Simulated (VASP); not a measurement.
# Ba2LiSi3 (P1) in VASP: notebook

Ba2LiSi3 is run at these levels: PBEsol; tasks: single point, molecular dynamics.

Program: VASP 6.6.1. These are calculated values, not measurements. Logs are shortened: lines on timing, memory, paths and dates and some standing lists are left out, and cuts for length are marked.

### 1 The cell of the first run

The typed cell holds 24 atoms: a = 12.476 Å, b = 10.668 Å, c = 8.890 Å, α = 76.58°, β = 57.13°, γ = 43.44°.

### 2 Single point, PBEsol

File INCAR:

```
PREC = Accurate ; ENCUT = 520
EDIFF = 1E-6 ; ISMEAR = -1
SIGMA = 0.05 ; LREAL = Auto
LASPH = T ; NELM = 80
ALGO = Normal ; ISIF = 2
LWAVE = F ; LCHARG = F
GGA = PS ; NBANDS = 88
```

File KPOINTS:

```
Automatic mesh
0
Gamma
  1 1 1
```

File POSCAR:

```
Ba2LiSi3
1.0
    0.0670438637      7.7211386662      9.7998081129
    4.4252347942      0.1595868941      9.7060801202
    4.5204230218      7.6548569879      0.0811923904
Ba Li Si
8 4 12
Direct
    0.8083581173      0.8778162377      0.1944865749
    0.1400163201      0.1258242541      0.8523783900
    0.3522121255      0.3667665770      0.1111307764
    0.0903367040      0.1403425367      0.3810915027
    0.6022053077      0.6803593979      0.3963513460
    0.3042519819      0.4307556609      0.6729695027
    0.6340059110      0.5910327427      0.8997465762
    0.8942981263      0.8496573116      0.5555696198
    0.1813657929      0.8239183046      0.1038638608
    0.8607504959      0.0604382669      0.8460355195
    0.0435123431      0.4339708192      0.1223248339
    0.4228782030      0.1683651450      0.3498994024
    0.5989027253      0.3159839058      0.2402085529
    0.8284512204      0.2033276856      0.3020258666
    0.1869897923      0.8761610417      0.6287122114
    0.4078626571      0.6034133394      0.7691115610
    0.5688320024      0.9433862981      0.5883868437
    0.8959846897      0.6150034336      0.8602945151
    0.6769420526      0.2550641252      0.6185917854
    0.3287268361      0.6687286223      0.3523297948
    0.8749422869      0.5715324135      0.4741094707
    0.0557187718      0.3969896431      0.5844568095
    0.3674726997      0.1209126610      0.8997158621
    0.5888786649      0.8885098100      0.0154531495
```

Potentials or basis: VASP PAW PBE potentials, release 64 (Ba_sv, Li_sv, Si).

Launch:

```console
$ cat potpaw_PBE.64/Ba_sv/POTCAR potpaw_PBE.64/Li_sv/POTCAR potpaw_PBE.64/Si/POTCAR > POTCAR
$ mpirun -np 1 vasp_gam > vasp.out
```

OUTCAR:

```text
PREC = Accurate
   ENCUT = 520
   EDIFF = 1E-6
   ISMEAR = -1
   LREAL = Auto
   LASPH = T
   NELM = 80
   ISIF = 2
   GGA = PS

 ion  position               nearest neighbor table
   1  0.808  0.878  0.194-  12 2.79  17 2.90  11 3.26  10 3.27  13 3.29  21 3.48  18 3.71  24 3.77
                             8 3.79   5 3.92   6 4.34   3 4.36   3 4.45   6 4.60
   2  0.140  0.126  0.852-  23 3.05  22 3.20  15 3.21   9 3.34  17 3.36  14 3.43  11 3.58  18 3.66
                            16 3.87   5 4.01   7 4.15   4 4.42   4 4.51   6 4.59   7 4.62
   3  0.352  0.367  0.111-  12 2.65  11 3.31  23 3.41  13 3.49  16 3.58  24 3.59  19 3.63   9 3.64
                            22 3.67  21 3.76   6 4.09   8 4.12   1 4.36   1 4.45   4 4.75
   4  0.090  0.140  0.381-  15 3.05  21 3.24  22 3.27  14 3.27  11 3.30  20 3.50  19 3.57  23 3.69
                            24 3.78   5 4.34   7 4.34   2 4.42   5 4.47   2 4.51   7 4.59   3 4.75
   5  0.602  0.680  0.396-  21 3.14  15 3.18  16 3.23  11 3.25  17 3.27  24 3.61  14 3.62  20 3.73
                             1 3.92  18 3.94   2 4.01   4 4.34   4 4.47   7 4.48   7 4.53
   6  0.304  0.431  0.673-  13 3.18  18 3.22  23 3.23  19 3.27  16 3.34  12 3.37  20 3.39  11 3.51
                            17 3.56  15 3.81  22 3.84   3 4.09   8 4.20   1 4.34   2 4.59   1 4.60
   7  0.634  0.591  0.900-  24 3.12  21 3.24  22 3.27  18 3.29  20 3.42   9 3.46  16 3.50  13 3.78
                             2 4.15   4 4.34   5 4.48   5 4.53   4 4.59   2 4.62
   8  0.894  0.850  0.556-  19 2.97  18 3.23  17 3.24  21 3.41  10 3.47  20 3.49   9 3.54  24 3.60
                            22 3.65  14 3.68   1 3.79  23 3.95   3 4.12   6 4.20   6 4.70
   9  0.181  0.824  0.104-  16 2.62  14 2.81   2 3.34   7 3.46   8 3.54   3 3.64
  10  0.861  0.060  0.846-  15 2.40   1 3.27   8 3.47
  11  0.044  0.434  0.122-  23 2.49  21 2.62   5 3.25   1 3.26   4 3.30   3 3.31   6 3.51   2 3.58

  12  0.423  0.168  0.350-   3 2.65  22 2.65   1 2.79   6 3.37
  13  0.599  0.316  0.240-  20 2.49  14 2.52   6 3.18   1 3.29   3 3.49   7 3.78
  14  0.828  0.203  0.302-  19 2.29  13 2.52   9 2.81   4 3.27   2 3.43   5 3.62   8 3.68
  15  0.187  0.876  0.629-  10 2.40  20 2.49  16 2.83   4 3.05   5 3.18   2 3.21   6 3.81
  16  0.408  0.603  0.769-  19 2.49   9 2.62  15 2.83   5 3.23   6 3.34   7 3.50   3 3.58   2 3.87

  17  0.569  0.943  0.588-  23 2.35  21 2.65   1 2.90   8 3.24   5 3.27   2 3.36   6 3.56
  18  0.896  0.615  0.860-  24 2.23  22 2.45   6 3.22   8 3.23   7 3.29   2 3.66   1 3.71   5 3.94

  19  0.677  0.255  0.619-  14 2.29  16 2.49   8 2.97   6 3.27   4 3.57   3 3.63
  20  0.329  0.669  0.352-  15 2.49  13 2.49   6 3.39   7 3.42   8 3.49   4 3.50   5 3.73
  21  0.875  0.572  0.474-  22 2.23  11 2.62  17 2.65   5 3.14   4 3.24   7 3.24   8 3.41   1 3.48
                             3 3.76
  22  0.056  0.397  0.584-  21 2.23  18 2.45  12 2.65   2 3.20   4 3.27   7 3.27   8 3.65   3 3.67
                             6 3.84
  23  0.367  0.121  0.900-  17 2.35  11 2.49  24 2.61   2 3.05   6 3.23   3 3.41   4 3.69   8 3.95

  24  0.589  0.889  0.015-  18 2.23  23 2.61   7 3.12   3 3.59   8 3.60   5 3.61   1 3.77   4 3.78

  Warning from LATTYP: Got some problem with cell dimensions!
  Tried to take original basis but could not verify dimensions!
  LATTYP: Found a triclinic cell.
 ALAT       =    12.4762460793
 B/A-ratio  =     1.9903236158
 C/A-ratio  =     0.7125791043
 COS(alpha) =     0.0023551784
 COS(beta)  =     0.5427712261
 COS(gamma) =     0.8066875794

  Lattice vectors:

 A1 = (  -0.0670438637,  -7.7211386662,  -9.7998081129)
 A2 = (  13.2649492467,  -7.6941151287, -19.5309594377)
 A3 = (  -4.5204230218,  -7.6548569879,  -0.0811923904)

Analysis of symmetry for initial positions (statically):
=====================================================================
 Subroutine PRICEL returns:
 Original cell was already a primitive cell.

 Routine SETGRP: Setting up the symmetry group for a
 triclinic supercell.

 Subroutine GETGRP returns: Found  1 space group operations
 (whereof  1 operations were pure point group operations)
 out of a pool of  2 trial point group operations.

The static configuration has the point symmetry C_1 .

Analysis of symmetry for dynamics (positions and initial velocities):
=====================================================================
 Subroutine PRICEL returns:
 Original cell was already a primitive cell.

 Routine SETGRP: Setting up the symmetry group for a
 triclinic supercell.

 Subroutine GETGRP returns: Found  1 space group operations
 (whereof  1 operations were pure point group operations)
 out of a pool of  2 trial point group operations.

The dynamic configuration has the point symmetry C_1 .

 Subroutine INISYM returns: Found  1 space group operations
 (whereof  1 operations are pure point group operations),
 and found     1 'primitive' translations

----------------------------------------------------------------------------------------

                                     Primitive cell

  volume of cell :     655.9093

  direct lattice vectors                    reciprocal lattice vectors
     0.067043864  7.721138666  9.799808113    -0.113256047  0.066344982  0.050545308
     4.425234794  0.159586894  9.706080120     0.113413895 -0.067530423  0.052430420
     4.520423022  7.654856988  0.081192390     0.111872276  0.065124426 -0.052076027

  length of vectors
    12.476246079 10.668465788  8.890312256     0.140653535  0.142028231  0.139529601

  position of ions in fractional coordinates (direct lattice)
     0.808358117  0.877816238  0.194486575
     0.140016320  0.125824254  0.852378390
     0.352212126  0.366766577  0.111130776
     0.090336704  0.140342537  0.381091503
     0.602205308  0.680359398  0.396351346
     0.304251982  0.430755661  0.672969503
[... 16 lines left out ...]
     0.367472700  0.120912661  0.899715862
     0.588878665  0.888509810  0.015453149

  ion indices of the primitive-cell ions
   primitive index   ion index
                 1           1
                 2           2
                 3           3
                 4           4
                 5           5
                 6           6
[... 16 lines left out ...]
                23          23
                24          24

----------------------------------------------------------------------------------------

 KPOINTS: Automatic mesh

Automatic generation of k-mesh.
 Grid dimensions read from file:
 generate k-points for:    1    1    1

 Generating k-lattice:

  Cartesian coordinates                     Fractional coordinates (reciprocal lattice)
    -0.113256047  0.066344982  0.050545308     1.000000000 -0.000000000 -0.000000000
     0.113413895 -0.067530423  0.052430420     0.000000000  1.000000000  0.000000000
     0.111872276  0.065124426 -0.052076027     0.000000000  0.000000000  1.000000000

  Length of vectors
     0.140653535  0.142028231  0.139529601

  Shift w.r.t. Gamma in fractional coordinates (k-lattice)
     0.000000000  0.000000000  0.000000000

 Subroutine IBZKPT returns following result:
 ===========================================

 Found      1 irreducible k-points:

 Following reciprocal coordinates:
            Coordinates               Weight
  0.000000  0.000000  0.000000      1.000000
   k-points           NKPTS =      1   k-points in BZ     NKDIM =      1   number of bands    NBANDS=     88
   number of dos      NEDOS =    301   number of ions     NIONS =     24
   total plane-waves  NPLWV = 537600
   dimension x,y,z NGX =    96 NGY =   80 NGZ =   70
   dimension x,y,z NGXF=   192 NGYF=  160 NGZF=  140
   ions per type =               8   4  12
   NGX,Y,Z   is equivalent  to a cutoff of  12.79, 12.47, 13.09 a.u.
   NGXF,Y,Z  is equivalent  to a cutoff of  25.58, 24.93, 26.18 a.u.
 SYSTEM =  unknown system
   PREC   = accura    normal or accurate (medium, high low for compatibility)
   ISTART =      0    job   : 0-new  1-cont  2-samecut
   ICHARG =      2    charge: 1-file 2-atom 10-const
   ISPIN  =      1    spin polarized calculation?
   LNONCOLLINEAR =      F non collinear calculations
   LSORBIT =      F    spin-orbit coupling
   LASPH  =      T    aspherical Exc in radial PAW
   ENCUT  =  520.0 eV  38.22 Ry    6.18 a.u.  23.20 19.84 16.53*2*pi/ulx,y,z
   NELM   =     80;   NELMIN=  2; NELMDL= -5     # of ELM steps
   EDIFF  = 0.1E-05   stopping-criterion for ELM
   LREAL  =      T    real-space projection
   EDIFFG = 0.1E-04   stopping-criterion for IOM
   NSW    =      0    number of steps for IOM
   IBRION =     -1    ionic relax: 0-MD 1-quasi-New 2-CG
   NFREE  =      0    steps in history (QN), initial steepest desc. (CG)
   ISIF   =      2    stress and relaxation
   ISYM   =      2    0-nonsym 1-usesym 2-fastsym
   POTIM  = 0.5000    time-step for ionic-motion
   TEBEG  =    0.0;   TEEND  =   0.0 temperature during run
   PSTRESS=    0.0 pullay stress
   NELECT =     140.0000    total number of electrons
   NUPDOWN=      -1.0000    fix difference up-down
   EMIN   =  10.00;   EMAX   =-10.00  energy-range for DOS
   EFERMI =   0.00;   METHOD = LEGACY
   ISMEAR =    -1;   SIGMA  =   0.05  broadening in eV -4-tet -1-fermi 0-gaus
   EFERMI_NEDOS =   21; number of points for ismear=-14 and -15
   IALGO  =     38    algorithm
   IMIX   =      4    mixing-type and parameters
     AMIX     =   0.40;   BMIX     =  1.00
     AMIX_MAG =   1.60;   BMIX_MAG =  1.00
  volume/ion in A,a.u.               =      27.33       184.43
  Fermi-wavevector in a.u.,A,eV,Ry     =   0.978370  1.848850 13.023590  0.957207
  Thomas-Fermi vector in A             =   2.109140
   LORBIT       =      0    0 simple, 1 ext, 2 COOP (PROOUT), +10 PAW based schemes
   GGA     = PS    functional components
   LHFCALC =     F    Hartree Fock is set to
   AEXX    =    0.0000 exact exchange contribution
   IVDW    =     0    specifies the selected vdW correction
   LEPSILON=     F    determine dielectric tensor
   LRPA    =     F    only Hartree local field effects (RPA)
 non-spin polarized calculation
  energy-cutoff  :      520.00
  volume of cell :      655.91
 maximum number of plane-waves:      8837
 NGX is ok and might be reduce to    96
   NGX = 47   NGY = 39   NGZ = 33

 number of electron     139.9999999 magnetization

 Free energy of the ion-electron system (eV)
  ---------------------------------------------------
  ext. energy  EPLUGINS =         0.00000000
  ---------------------------------------------------
  free energy    TOTEN  =       -96.66646163 eV

  energy without entropy =      -96.59552276  energy(sigma->0) =      -96.63099219

 E-fermi :   3.6115     XC(G=0):  -8.9433

 val. band max:        3.5053380325   @ k =   0.0000   0.0000   0.0000
 cond. band min:       3.7167681925   @ k =   0.0000   0.0000   0.0000
 fundamental gap:      0.2114301600
 Fermi energy:         3.6115278340

 k-point     1 :       0.0000    0.0000    0.0000
  band No.  band energies     occupation
      1     -43.0471      2.00000
      2     -42.8249      2.00000
      3     -42.8019      2.00000
      4     -42.6941      2.00000
      5     -24.5290      2.00000
      6     -24.4885      2.00000
[... 74 lines left out ...]
     81       5.0863      0.00000
     82       5.1042      0.00000
 [bands above 82 left out]

------------------------ aborting loop because EDIFF is reached ----------------------------------------

  FORCE on cell =-STRESS in cart. coord.  units (eV):
  Direction    XX          YY          ZZ          XY          YZ          ZX
  --------------------------------------------------------------------------------------
  -------------------------------------------------------------------------------------
  Total       -4.6918349     -0.1453909     -1.6311042      0.1386332      0.5319643     -6.6765424
  in kB      -11.4606564     -0.3551437     -3.9842673      0.3386368      1.2994191    -16.3086640
  external PRESSURE =      -5.2666892 kB  Pullay stress =       0.0000000 kB

 VOLUME and BASIS-vectors are now :
 -----------------------------------------------------------------------------
  energy-cutoff  :      520.00
  volume of cell :      655.91
      direct lattice vectors                 reciprocal lattice vectors
     0.067043864  7.721138666  9.799808113    -0.113256047  0.066344982  0.050545308
     4.425234794  0.159586894  9.706080120     0.113413895 -0.067530423  0.052430420
     4.520423022  7.654856988  0.081192390     0.111872276  0.065124426 -0.052076027

 POSITION                                       TOTAL-FORCE (eV/Angst)
 -----------------------------------------------------------------------------------
      4.81790      7.87030     16.45770        -1.519470     -0.269279      1.311562
      4.41930      7.62600      2.66260         0.275910     -0.696731     -0.402584
      2.14900      3.62870      7.02050        -0.148154     -0.430456      0.625589
      2.34980      3.63710      2.27840        -0.568098      0.189727      0.232133
      4.84280      7.79230     12.53730        -0.864951     -0.662618     -0.434132
      4.96870      7.56940      7.21720        -0.357141     -0.149776     -0.088632
[... 16 lines left out ...]
      4.62680      9.74380      4.84780        -1.121888      2.147555     -0.038090
      4.04120      4.80690     14.39610         1.893280     -0.827931      0.676442
 -----------------------------------------------------------------------------------
    total drift:                               -0.003237      0.000348      0.000212

  FREE ENERGIE OF THE ION-ELECTRON SYSTEM (eV)
  ---------------------------------------------------
  free  energy   TOTEN  =       -96.6664616252 eV

  energy  without entropy=      -96.5955227602  energy(sigma->0) =      -96.63099219
```

It took 6.5 min on 1 thread of Intel Xeon 8259CL, shared host; peak memory 0.88 GiB.

Results:

| Property | Result |
| --- | --- |
| Free energy | -96.6665 eV |
| Largest force | 2.423 eV/Å |

Forces in eV/Å, atoms in the order of the input:
```
Ba  -1.519 -0.269  1.312
Ba   0.276 -0.697 -0.403
Ba  -0.148 -0.430  0.626
Ba  -0.568  0.190  0.232
Ba  -0.865 -0.663 -0.434
Ba  -0.357 -0.150 -0.089
Ba  -0.101 -0.610 -0.508
Ba   0.156  0.562 -0.510
Li   0.126  0.168  0.080
Li   0.794 -0.523 -0.183
Li  -0.113 -0.206 -0.102
Li   0.402  0.530 -0.999
Si   0.416 -0.655  0.207
Si  -0.304 -0.822 -0.202
Si  -1.740  1.348 -0.845
Si   0.073  0.058 -0.158
Si   0.529  0.777 -0.831
Si  -0.480  0.723  0.011
Si   1.932 -0.330  0.582
Si  -0.146  0.386  0.030
Si   0.438 -1.598  0.620
Si   0.428  0.890  0.927
Si  -1.122  2.148 -0.038
Si   1.893 -0.828  0.676
```

Levels at points of the mesh, in eV from the Fermi level:
```csv
k point,band 66,band 67,band 68,band 69,band 70,band 71,band 72,band 73,band 74,band 75
"(0.00, 0.00, 0.00)",-0.81,-0.68,-0.54,-0.30,-0.11,0.11,0.35,0.57,0.68,0.77
```

Caveat: the k points lie up to 0.87 Å⁻¹ apart, too coarse for converged energies, forces and pressures; the cutoff is under 1.25 times the usual one of these potentials, so pressure, stress and relaxed cells hold a basis-set (Pulay) error; the atoms stand as in a frame of molecular dynamics; the PAW data sets were made with another functional, which shifts forces and pressure a little; spin-orbit coupling is left out, which moves the levels of the heavy elements.

### 3 Single point, PBEsol

File INCAR:

```
SYSTEM = Ba2LiSi3
  PREC = Accurate
  ENCUT = 520
  EDIFF = 1E-6
  ISMEAR = -1
  SIGMA = 0.05
  LREAL = Auto
  LASPH = .True.
  NELM = 80
  ALGO = Normal
  ISIF = 2
  LWAVE = .False.
  LCHARG = .False.
  GGA = PS
  NBANDS = 88
```

File KPOINTS:

```
Automatic mesh
0
Gamma
  1 1 1
  0 0 0
```

File POSCAR:

```
Ba2LiSi3
1.0
    0.0670438637      7.7211386662      9.7998081129
    4.4252347942      0.1595868941      9.7060801202
    4.5204230218      7.6548569879      0.0811923904
Ba Li Si
8 4 12
Direct
    0.8330282395      0.9026468932      0.1554337119
    0.1424854125      0.0991269418      0.8441217154
    0.3256867676      0.3803224454      0.1747952744
    0.0897156761      0.1321923257      0.3194176802
    0.6165644637      0.6558885885      0.3507641045
    0.3435269119      0.3398579759      0.6578626102
    0.6259765756      0.6376422549      0.9291863613
    0.8369732394      0.9088754998      0.5863164978
    0.2823476336      0.7304057446      0.0723059340
    0.8008376314      0.2509267320      0.8415803184
    0.0891941815      0.4297015260      0.1034172978
    0.3017332595      0.1789205980      0.3960259852
    0.5582166512      0.3527132201      0.2219562594
    0.8618731983      0.1583137312      0.2537464422
    0.2385399584      0.7496880444      0.6628940978
    0.5038628110      0.5534743437      0.7485284343
    0.5832090661      0.8507308855      0.6503186719
    0.9174137247      0.6643318145      0.9183584719
    0.6130632916      0.3558697183      0.5184892647
    0.3066161416      0.6751550929      0.3720942603
    0.9043185370      0.5711627232      0.4704961958
   -0.0047447171      0.5119385786      0.6882474668
    0.4126047481      0.0532780007      0.9573815770
    0.5505379119      0.9662246815      0.0970525832
```

Potentials or basis: VASP PAW PBE potentials, release 64 (Ba_sv, Li_sv, Si).

Launch:

```console
$ cat potpaw_PBE.64/Ba_sv/POTCAR potpaw_PBE.64/Li_sv/POTCAR potpaw_PBE.64/Si/POTCAR > POTCAR
$ mpirun -np 1 vasp_gam > vasp.out
```

Wall time 6.9 min (1 thread of Intel Xeon 8259CL, shared host); peak memory 0.88 GiB.

The run converged. Its results:

```
Free energy   : -95.5035 eV
Largest force : 2.645 eV/Å
```

Forces on the atoms (eV/Å):
```
Ba   0.653  0.202 -0.030
Ba  -0.243  0.435  0.529
Ba  -0.069 -1.109  0.965
Ba   0.765  1.317 -0.436
Ba   0.155  0.346  0.396
Ba   0.015  0.043 -0.166
Ba  -0.147  0.568 -0.645
Ba   0.295  0.896 -0.267
Li   0.527  0.002 -0.412
Li  -0.053 -0.195 -0.809
Li   0.042 -0.068 -0.175
Li   1.048  0.608 -0.665
Si  -0.242  0.896  0.892
Si  -1.687 -1.725  0.481
Si  -0.167  0.462 -0.088
Si  -0.571 -0.100 -0.163
Si   0.285 -1.156  0.693
Si   0.948 -1.160 -0.850
Si   2.546  0.581 -0.418
Si   0.113  0.366  0.327
Si   0.430  0.214  0.160
Si  -2.470 -0.911 -0.034
Si  -0.630 -2.022  0.323
Si  -1.541  1.512  0.392
```

Levels at points of the mesh, in eV from the Fermi level:
```csv
k point,band 66,band 67,band 68,band 69,band 70,band 71,band 72,band 73,band 74,band 75
"(0.00, 0.00, 0.00)",-0.91,-0.83,-0.62,-0.38,-0.10,0.10,0.23,0.38,0.55,0.65
```

Caveat: the k points lie up to 0.87 Å⁻¹ apart, too coarse for converged energies, forces and pressures; the cutoff is under 1.25 times the usual one of these potentials, so pressure, stress and relaxed cells hold a basis-set (Pulay) error; the atoms stand as in a frame of molecular dynamics; the PAW data sets were made with another functional, which shifts forces and pressure a little; spin-orbit coupling is left out, which moves the levels of the heavy elements.

(Continued in part 2 of 2.)
